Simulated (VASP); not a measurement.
# Li3Tl2Cd (P4/mmm) in VASP: notebook

Aim: see how the results for Li3Tl2Cd move with the level of theory and the settings. Levels: PBEsol, BLYP, LDA. Tasks: single point.

Everything below comes from runs of VASP 6.6.1. Logs are shortened: lines on timing, memory, paths and dates and some standing lists are left out, and cuts for length are marked.

### Step 1. The cell of the first run

Symmetry: P4/mmm, No. 123, tetragonal system. The conventional cell has a = 3.379 Å, b = 3.379 Å, c = 10.230 Å, α = 90.00°, β = 90.00°, γ = 90.00°. Li (site symmetry 4mm) has 4 Cd at 2.90 Å and 4 Tl at 2.92 Å and 6 Li at 3.29 to 3.47 Å within 3.8 Å. Li (site symmetry 4/mmm) has 8 Tl at 2.99 Å and 6 Li at 3.38 to 3.47 Å within 3.9 Å. Tl (site symmetry 4mm) has 8 Li at 2.92 to 2.99 Å and 1 Cd at 3.32 Å and 5 Tl at 3.38 to 3.58 Å within 3.8 Å. Cd (site symmetry 4/mmm) has 8 Li at 2.90 Å and 2 Tl at 3.32 Å and 4 Cd at 3.38 Å within 3.8 Å.

### Step 2. Single point, PBEsol

The input, INCAR:

```
ALGO = Normal ; EDIFF = 1E-6
ENCUT = 520 ; GGA = PS
ISIF = 2 ; ISMEAR = -1
LASPH = True ; LCHARG = True
LELF = True ; LREAL = False
LVHAR = True ; LWAVE = False
NBANDS = 32 ; NELM = 60
PREC = Accurate ; SIGMA = 0.1
```

The input, KPOINTS:

```
k-points
0
Gamma
  6 6 2
```

The input, POSCAR:

```
Li3Tl2Cd
1.0
    3.3788464500      0.0000000000      0.0000000000
    0.0000000000      3.3788464500      0.0000000000
    0.0000000000      0.0000000000     10.2299147300
Li Tl Cd
3 2 1
Direct
    0.0000000000      0.0000000000      0.8390681000
    0.0000000000      0.0000000000      0.1609319000
    0.0000000000      0.0000000000      0.5000000000
    0.5000000000      0.5000000000      0.3248246800
    0.5000000000      0.5000000000      0.6751753200
    0.5000000000      0.5000000000      0.0000000000
```

Potentials or basis: VASP PAW PBE potentials, release 64 (Li_sv, Tl_d, Cd).

Command:

```sh
$ cat potpaw_PBE.64/Li_sv/POTCAR potpaw_PBE.64/Tl_d/POTCAR potpaw_PBE.64/Cd/POTCAR > POTCAR
$ mpirun -np 1 vasp_std > vasp.out
```

OUTCAR:

```text
EDIFF = 1E-6
   ENCUT = 520
   GGA = PS
   ISIF = 2
   ISMEAR = -1
   LASPH = True
   LREAL = False
   NELM = 60
   PREC = Accurate

 ion  position               nearest neighbor table
   1  0.000  0.000  0.839-   6 2.90   6 2.90   6 2.90   6 2.90   5 2.92   5 2.92   5 2.92   5 2.92

   2  0.000  0.000  0.161-   6 2.90   6 2.90   6 2.90   6 2.90   4 2.92   4 2.92   4 2.92   4 2.92

   3  0.000  0.000  0.500-   4 2.99   5 2.99   4 2.99   5 2.99   4 2.99   5 2.99   4 2.99   5 2.99

   4  0.500  0.500  0.325-   2 2.92   2 2.92   2 2.92   2 2.92   3 2.99   3 2.99   3 2.99   3 2.99
                             6 3.32   5 3.58
   5  0.500  0.500  0.675-   1 2.92   1 2.92   1 2.92   1 2.92   3 2.99   3 2.99   3 2.99   3 2.99
                             6 3.32   4 3.58
   6  0.500  0.500  0.000-   1 2.90   2 2.90   1 2.90   2 2.90   1 2.90   2 2.90   1 2.90   2 2.90
                             4 3.32   5 3.32

  LATTYP: Found a simple tetragonal cell.
 ALAT       =     3.3788464500
 C/A-ratio  =     3.0276352836

  Lattice vectors:

 A1 = (   3.3788464500,   0.0000000000,   0.0000000000)
 A2 = (   0.0000000000,   3.3788464500,   0.0000000000)
 A3 = (   0.0000000000,   0.0000000000,  10.2299147300)

Analysis of symmetry for initial positions (statically):
=====================================================================
 Subroutine PRICEL returns:
 Original cell was already a primitive cell.

 Routine SETGRP: Setting up the symmetry group for a
 simple tetragonal supercell.

 Subroutine GETGRP returns: Found 16 space group operations
 (whereof 16 operations were pure point group operations)
 out of a pool of 16 trial point group operations.

The static configuration has the point symmetry D_4h.

Analysis of symmetry for dynamics (positions and initial velocities):
=====================================================================
 Subroutine PRICEL returns:
 Original cell was already a primitive cell.

 Routine SETGRP: Setting up the symmetry group for a
 simple tetragonal supercell.

 Subroutine GETGRP returns: Found 16 space group operations
 (whereof 16 operations were pure point group operations)
 out of a pool of 16 trial point group operations.

The dynamic configuration has the point symmetry D_4h.

 Subroutine INISYM returns: Found 16 space group operations
 (whereof 16 operations are pure point group operations),
 and found     1 'primitive' translations

----------------------------------------------------------------------------------------

                                     Primitive cell

  volume of cell :     116.7909

  direct lattice vectors                    reciprocal lattice vectors
     3.378846450  0.000000000  0.000000000     0.295958995  0.000000000  0.000000000
     0.000000000  3.378846450  0.000000000     0.000000000  0.295958995  0.000000000
     0.000000000  0.000000000 10.229914730     0.000000000  0.000000000  0.097752525

  length of vectors
     3.378846450  3.378846450 10.229914730     0.295958995  0.295958995  0.097752525

  position of ions in fractional coordinates (direct lattice)
     0.000000000  0.000000000  0.839068100
     0.000000000  0.000000000  0.160931900
     0.000000000  0.000000000  0.500000000
     0.500000000  0.500000000  0.324824680
     0.500000000  0.500000000  0.675175320
     0.500000000  0.500000000  0.000000000

  ion indices of the primitive-cell ions
   primitive index   ion index
                 1           1
                 2           2
                 3           3
                 4           4
                 5           5
                 6           6

----------------------------------------------------------------------------------------

 KPOINTS: k-points

Automatic generation of k-mesh.
 Grid dimensions read from file:
 generate k-points for:    6    6    2

 Generating k-lattice:

  Cartesian coordinates                     Fractional coordinates (reciprocal lattice)
     0.049326499  0.000000000  0.000000000     0.166666667  0.000000000  0.000000000
     0.000000000  0.049326499  0.000000000     0.000000000  0.166666667  0.000000000
     0.000000000  0.000000000  0.048876263     0.000000000  0.000000000  0.500000000

  Length of vectors
     0.049326499  0.049326499  0.048876263

  Shift w.r.t. Gamma in fractional coordinates (k-lattice)
     0.000000000  0.000000000  0.000000000

 Subroutine IBZKPT returns following result:
 ===========================================

 Found     20 irreducible k-points:

 Following reciprocal coordinates:
            Coordinates               Weight
  0.000000  0.000000  0.000000      1.000000
  0.166667  0.000000  0.000000      4.000000
  0.333333  0.000000  0.000000      4.000000
  0.500000  0.000000  0.000000      2.000000
  0.166667  0.166667  0.000000      4.000000
  0.333333  0.166667  0.000000      8.000000
[... 12 lines left out ...]
  0.500000  0.333333  0.500000      4.000000
  0.500000  0.500000  0.500000      1.000000
   k-points           NKPTS =     20   k-points in BZ     NKDIM =     20   number of bands    NBANDS=     32
   number of dos      NEDOS =    301   number of ions     NIONS =      6
   total plane-waves  NPLWV =  62720
   dimension x,y,z NGX =    28 NGY =   28 NGZ =   80
   dimension x,y,z NGXF=    56 NGYF=   56 NGZF=  160
   ions per type =               3   2   1
   NGX,Y,Z   is equivalent  to a cutoff of  13.78, 13.78, 13.00 a.u.
   NGXF,Y,Z  is equivalent  to a cutoff of  27.55, 27.55, 26.00 a.u.
 SYSTEM =  unknown system
   PREC   = accura    normal or accurate (medium, high low for compatibility)
   ISTART =      0    job   : 0-new  1-cont  2-samecut
   ICHARG =      2    charge: 1-file 2-atom 10-const
   ISPIN  =      1    spin polarized calculation?
   LNONCOLLINEAR =      F non collinear calculations
   LSORBIT =      F    spin-orbit coupling
   LASPH  =      T    aspherical Exc in radial PAW
   ENCUT  =  520.0 eV  38.22 Ry    6.18 a.u.   6.28  6.28 19.02*2*pi/ulx,y,z
   NELM   =     60;   NELMIN=  2; NELMDL= -5     # of ELM steps
   EDIFF  = 0.1E-05   stopping-criterion for ELM
   LREAL  =      F    real-space projection
   EDIFFG = 0.1E-04   stopping-criterion for IOM
   NSW    =      0    number of steps for IOM
   IBRION =     -1    ionic relax: 0-MD 1-quasi-New 2-CG
   NFREE  =      0    steps in history (QN), initial steepest desc. (CG)
   ISIF   =      2    stress and relaxation
   ISYM   =      2    0-nonsym 1-usesym 2-fastsym
   POTIM  = 0.5000    time-step for ionic-motion
   TEBEG  =    0.0;   TEEND  =   0.0 temperature during run
   PSTRESS=    0.0 pullay stress
   NELECT =      47.0000    total number of electrons
   NUPDOWN=      -1.0000    fix difference up-down
   EMIN   =  10.00;   EMAX   =-10.00  energy-range for DOS
   EFERMI =   0.00;   METHOD = LEGACY
   ISMEAR =    -1;   SIGMA  =   0.10  broadening in eV -4-tet -1-fermi 0-gaus
   EFERMI_NEDOS =   21; number of points for ismear=-14 and -15
   IALGO  =     38    algorithm
   IMIX   =      4    mixing-type and parameters
     AMIX     =   0.40;   BMIX     =  1.00
     AMIX_MAG =   1.60;   BMIX_MAG =  1.00
  volume/ion in A,a.u.               =      19.47       131.36
  Fermi-wavevector in a.u.,A,eV,Ry     =   1.208661  2.284038 19.876223  1.460861
  Thomas-Fermi vector in A             =   2.344262
   LORBIT       =      0    0 simple, 1 ext, 2 COOP (PROOUT), +10 PAW based schemes
   GGA     = PS    functional components
   LHFCALC =     F    Hartree Fock is set to
   AEXX    =    0.0000 exact exchange contribution
   IVDW    =     0    specifies the selected vdW correction
   LEPSILON=     F    determine dielectric tensor
   LRPA    =     F    only Hartree local field effects (RPA)
 non-spin polarized calculation
  energy-cutoff  :      520.00
  volume of cell :      116.79
 maximum number of plane-waves:      3174
 NGX is ok and might be reduce to    28
   NGX = 13   NGY = 13   NGZ = 39

 number of electron      46.9999980 magnetization

 Free energy of the ion-electron system (eV)
  ---------------------------------------------------
  ext. energy  EPLUGINS =         0.00000000
  ---------------------------------------------------
  free energy    TOTEN  =       -14.00503859 eV

  energy without entropy =      -13.95335539  energy(sigma->0) =      -13.97919699

 E-fermi :   4.3446     XC(G=0):  -9.8320

 val. band max:        4.3181704942   @ k =   0.3333   0.3333   0.5000
 cond. band min:       4.4758676364   @ k =   0.5000   0.3333   0.5000
 fundamental gap:      0.1576971422
 Fermi energy:         4.3446165948

 k-point     1 :       0.0000    0.0000    0.0000
  band No.  band energies     occupation
      1     -41.4510      2.00000
      2     -41.3008      2.00000
      3     -41.2993      2.00000
      4      -7.4659      2.00000
      5      -7.4500      2.00000
      6      -7.3363      2.00000
[... 24 lines left out ...]
     31      12.5116      0.00000
     32      12.7947      0.00000

 k-point     2 :       0.1667    0.0000    0.0000
  band No.  band energies     occupation
      1     -41.4504      2.00000
      2     -41.3002      2.00000
      3     -41.2987      2.00000
      4      -7.4023      2.00000
      5      -7.3784      2.00000
      6      -7.2600      2.00000
[... 24 lines left out ...]
     31      11.9296      0.00000
     32      11.9504      0.00000
[... 593 lines left out ...]
     31       8.9785      0.00000
     32       9.8834      0.00000

 k-point    20 :       0.5000    0.5000    0.5000
  band No.  band energies     occupation
      1     -41.4466      2.00000
      2     -41.2962      2.00000
      3     -41.2949      2.00000
      4      -7.3563      2.00000
      5      -7.3507      2.00000
      6      -7.2405      2.00000
[... 24 lines left out ...]
     31       8.0852      0.00000
     32       8.0852      0.00000

------------------------ aborting loop because EDIFF is reached ----------------------------------------

  FORCE on cell =-STRESS in cart. coord.  units (eV):
  Direction    XX          YY          ZZ          XY          YZ          ZX
  --------------------------------------------------------------------------------------
  -------------------------------------------------------------------------------------
  Total       -0.8557702     -0.8557702     -0.7941438      0.0000000      0.0000000     -0.0000000
  in kB      -11.7397496    -11.7397496    -10.8943375      0.0000000      0.0000000     -0.0000000
  external PRESSURE =     -11.4579456 kB  Pullay stress =       0.0000000 kB

 VOLUME and BASIS-vectors are now :
 -----------------------------------------------------------------------------
  energy-cutoff  :      520.00
  volume of cell :      116.79
      direct lattice vectors                 reciprocal lattice vectors
     3.378846450  0.000000000  0.000000000     0.295958995  0.000000000  0.000000000
     0.000000000  3.378846450  0.000000000     0.000000000  0.295958995  0.000000000
     0.000000000  0.000000000 10.229914730     0.000000000  0.000000000  0.097752525

 POSITION                                       TOTAL-FORCE (eV/Angst)
 -----------------------------------------------------------------------------------
      0.00000      0.00000      8.58360        -0.000000      0.000000      0.004158
      0.00000      0.00000      1.64632        -0.000000      0.000000     -0.004158
      0.00000      0.00000      5.11496        -0.000000      0.000000      0.000000
      1.68942      1.68942      3.32293         0.000000     -0.000000      0.041659
      1.68942      1.68942      6.90699        -0.000000     -0.000000     -0.041659
      1.68942      1.68942      0.00000        -0.000000      0.000000      0.000000
 -----------------------------------------------------------------------------------
    total drift:                                0.000000      0.000000     -0.000000

  FREE ENERGIE OF THE ION-ELECTRON SYSTEM (eV)
  ---------------------------------------------------
  free  energy   TOTEN  =       -14.0050385948 eV

  energy  without entropy=      -13.9533553923  energy(sigma->0) =      -13.97919699
```

It took 88 s on 1 thread of Intel Xeon 8259CL, shared host; peak memory 0.27 GiB.

What came out:

| Property | Result |
| --- | --- |
| Free energy | -14.0050 eV |
| Largest force | 0.042 eV/Å |
| Band gap on the k mesh | zero (an odd number of electrons rules out a gap without spin polarisation) |

Forces in eV/Å, atoms in the order of the input:
```
Li   0.000  0.000  0.004
Li   0.000  0.000 -0.004
Li   0.000  0.000  0.000
Tl   0.000  0.000  0.042
Tl   0.000  0.000 -0.042
Cd   0.000  0.000  0.000
```

Caveat: the cutoff is under 1.25 times the usual one of these potentials, so pressure, stress and relaxed cells hold a basis-set (Pulay) error; the PAW data sets were made with another functional, which shifts forces and pressure a little; spin-orbit coupling is left out, which moves the levels of the heavy elements.

### Step 3. Single point, BLYP

The input, INCAR:

```
SYSTEM = Li3Tl2Cd
AGGAC = 1.0
AGGAX = 1.0
ALDAC = 0.0
ALDAX = 1.0
ALGO = Normal
EDIFF = 1E-6
ENCUT = 520
GGA = B5
ISIF = 2
ISMEAR = -1
LASPH = .TRUE.
LCHARG = .FALSE.
LREAL = .FALSE.
LWAVE = .FALSE.
NBANDS = 32
NELM = 80
PREC = Accurate
SIGMA = 0.1
```

The input, KPOINTS:

```
k-points
0
G
  6 6 2
  0 0 0
```

POSCAR is that of step 2.

Potentials or basis: VASP PAW PBE potentials, release 64 (Li_sv, Tl_d, Cd).

Command:

```sh
$ cat potpaw_PBE.64/Li_sv/POTCAR potpaw_PBE.64/Tl_d/POTCAR potpaw_PBE.64/Cd/POTCAR > POTCAR
$ mpirun -np 1 vasp_std > vasp.out
```

Run time: 2.4 min. Hardware: 1 thread of Intel Xeon 8259CL, shared host; peak memory 0.27 GiB.

It converged, with:

- Free energy: -9.7299 eV
- Largest force: 0.085 eV/Å
- Band gap on the k mesh: zero (an odd number of electrons rules out a gap without spin polarisation)

Forces on the atoms (eV/Å):
```
Li   0.000  0.000  0.020
Li   0.000  0.000 -0.020
Li   0.000  0.000  0.000
Tl   0.000  0.000  0.085
Tl   0.000  0.000 -0.085
Cd   0.000  0.000  0.000
```

Levels at points of the mesh, in eV from the Fermi level:
```csv
k point,band 20,band 21,band 22,band 23,band 24,band 25,band 26,band 27,band 28,band 29
"(0.00, 0.00, 0.00)",-8.11,-5.88,-1.33,-1.21,4.06,4.12,4.12,5.56,5.56,6.41
"(0.50, 0.00, 0.00)",-5.83,-3.42,-3.02,-2.35,-1.49,0.50,0.82,4.47,4.81,7.39
"(0.50, 0.50, 0.00)",-3.42,-1.62,-1.62,-0.27,-0.27,-0.26,0.62,0.62,3.44,3.87
"(0.00, 0.00, 0.50)",-8.21,-5.46,-2.96,1.37,2.19,4.43,4.43,4.75,4.75,7.59
"(0.50, 0.00, 0.50)",-5.91,-2.88,-2.67,-2.60,-1.61,-1.36,3.86,4.04,4.33,6.49
"(0.50, 0.50, 0.50)",-3.45,-1.31,-1.31,-1.00,-1.00,0.48,1.29,1.40,1.40,3.87
```

Caveat: the cutoff is under 1.25 times the usual one of these potentials, so pressure, stress and relaxed cells hold a basis-set (Pulay) error; the PAW data sets were made with another functional, which shifts forces and pressure a little; spin-orbit coupling is left out, which moves the levels of the heavy elements.

### Step 4. Single point, LDA

The input, INCAR:

```
PREC = Accurate ; ENCUT = 520
EDIFF = 1E-6 ; ISMEAR = -1
SIGMA = 0.1 ; LREAL = F
LASPH = T ; NELM = 60
ALGO = Normal ; ISIF = 2
LWAVE = F ; LCHARG = F
NBANDS = 32
```

The input, KPOINTS:

```
Automatic mesh
0
Gamma
  6 6 2
```

POSCAR is that of step 3.

Potentials or basis: VASP PAW LDA potentials, release 64 (Li_sv, Tl_d, Cd).

Command:

```sh
$ cat potpaw_LDA.64/Li_sv/POTCAR potpaw_LDA.64/Tl_d/POTCAR potpaw_LDA.64/Cd/POTCAR > POTCAR
$ mpirun -np 1 vasp_std > vasp.out
```

Wall time 85 s (1 thread of Intel Xeon 8259CL, shared host); peak memory 0.24 GiB.

It converged, with:

```
Free energy            : -15.3653 eV
Largest force          : 0.021 eV/Å
Band gap on the k mesh : zero (an odd number of electrons rules out a gap without spin polarisation)
```

Forces in eV/Å, atoms in the order of the input:
```
Li   0.000  0.000  0.006
Li   0.000  0.000 -0.006
Li   0.000  0.000  0.000
Tl   0.000  0.000  0.021
Tl   0.000  0.000 -0.021
Cd   0.000  0.000  0.000
```

Levels at points of the mesh, in eV from the Fermi level:
```tsv
k point	band 21	band 22	band 23	band 24	band 25	band 26	band 27	band 28
(0.00, 0.00, 0.00)	-5.84	-1.32	-1.21	4.09	4.15	4.15	5.61	5.61
(0.50, 0.00, 0.00)	-3.37	-3.04	-2.37	-1.50	0.50	0.87	4.37	4.72
(0.50, 0.50, 0.00)	-1.64	-1.64	-0.26	-0.26	-0.15	0.62	0.62	3.52
(0.00, 0.00, 0.50)	-5.40	-2.97	1.40	2.17	4.47	4.47	4.78	4.78
(0.50, 0.00, 0.50)	-2.90	-2.61	-2.57	-1.62	-1.37	3.77	4.11	4.32
(0.50, 0.50, 0.50)	-1.33	-1.33	-1.01	-1.01	0.62	1.34	1.45	1.45
```

Caveat: the cutoff is under 1.25 times the usual one of these potentials, so pressure, stress and relaxed cells hold a basis-set (Pulay) error; spin-orbit coupling is left out, which moves the levels of the heavy elements.

### Step 5. The runs side by side

| level | potentials or basis | gap on the mesh (eV) | largest force (eV/Å) |
| --- | --- | --- | --- |
| PBEsol | VASP PAW PBE potentials, release 64 (Li_sv, Tl_d, Cd) | none | 0.04 |
| BLYP | VASP PAW PBE potentials, release 64 (Li_sv, Tl_d, Cd) | none | 0.08 |
| LDA | VASP PAW LDA potentials, release 64 (Li_sv, Tl_d, Cd) | none | 0.02 |

Alike in all rows: task single point; no spin polarisation; cell as given; k mesh 6 × 6 × 2; cutoff (eV) 520; smearing fermi-dirac 0.1 eV.

Caveats: the cutoff is under 1.25 times the usual one of these potentials, so pressure, stress and relaxed cells hold a basis-set (Pulay) error; spin-orbit coupling is left out, which moves the levels of the heavy elements; the PAW data sets were made with another functional, which shifts forces and pressure a little (at least some runs).

Total energies depend on the potentials used, so only differences within one code and one set of settings carry meaning.
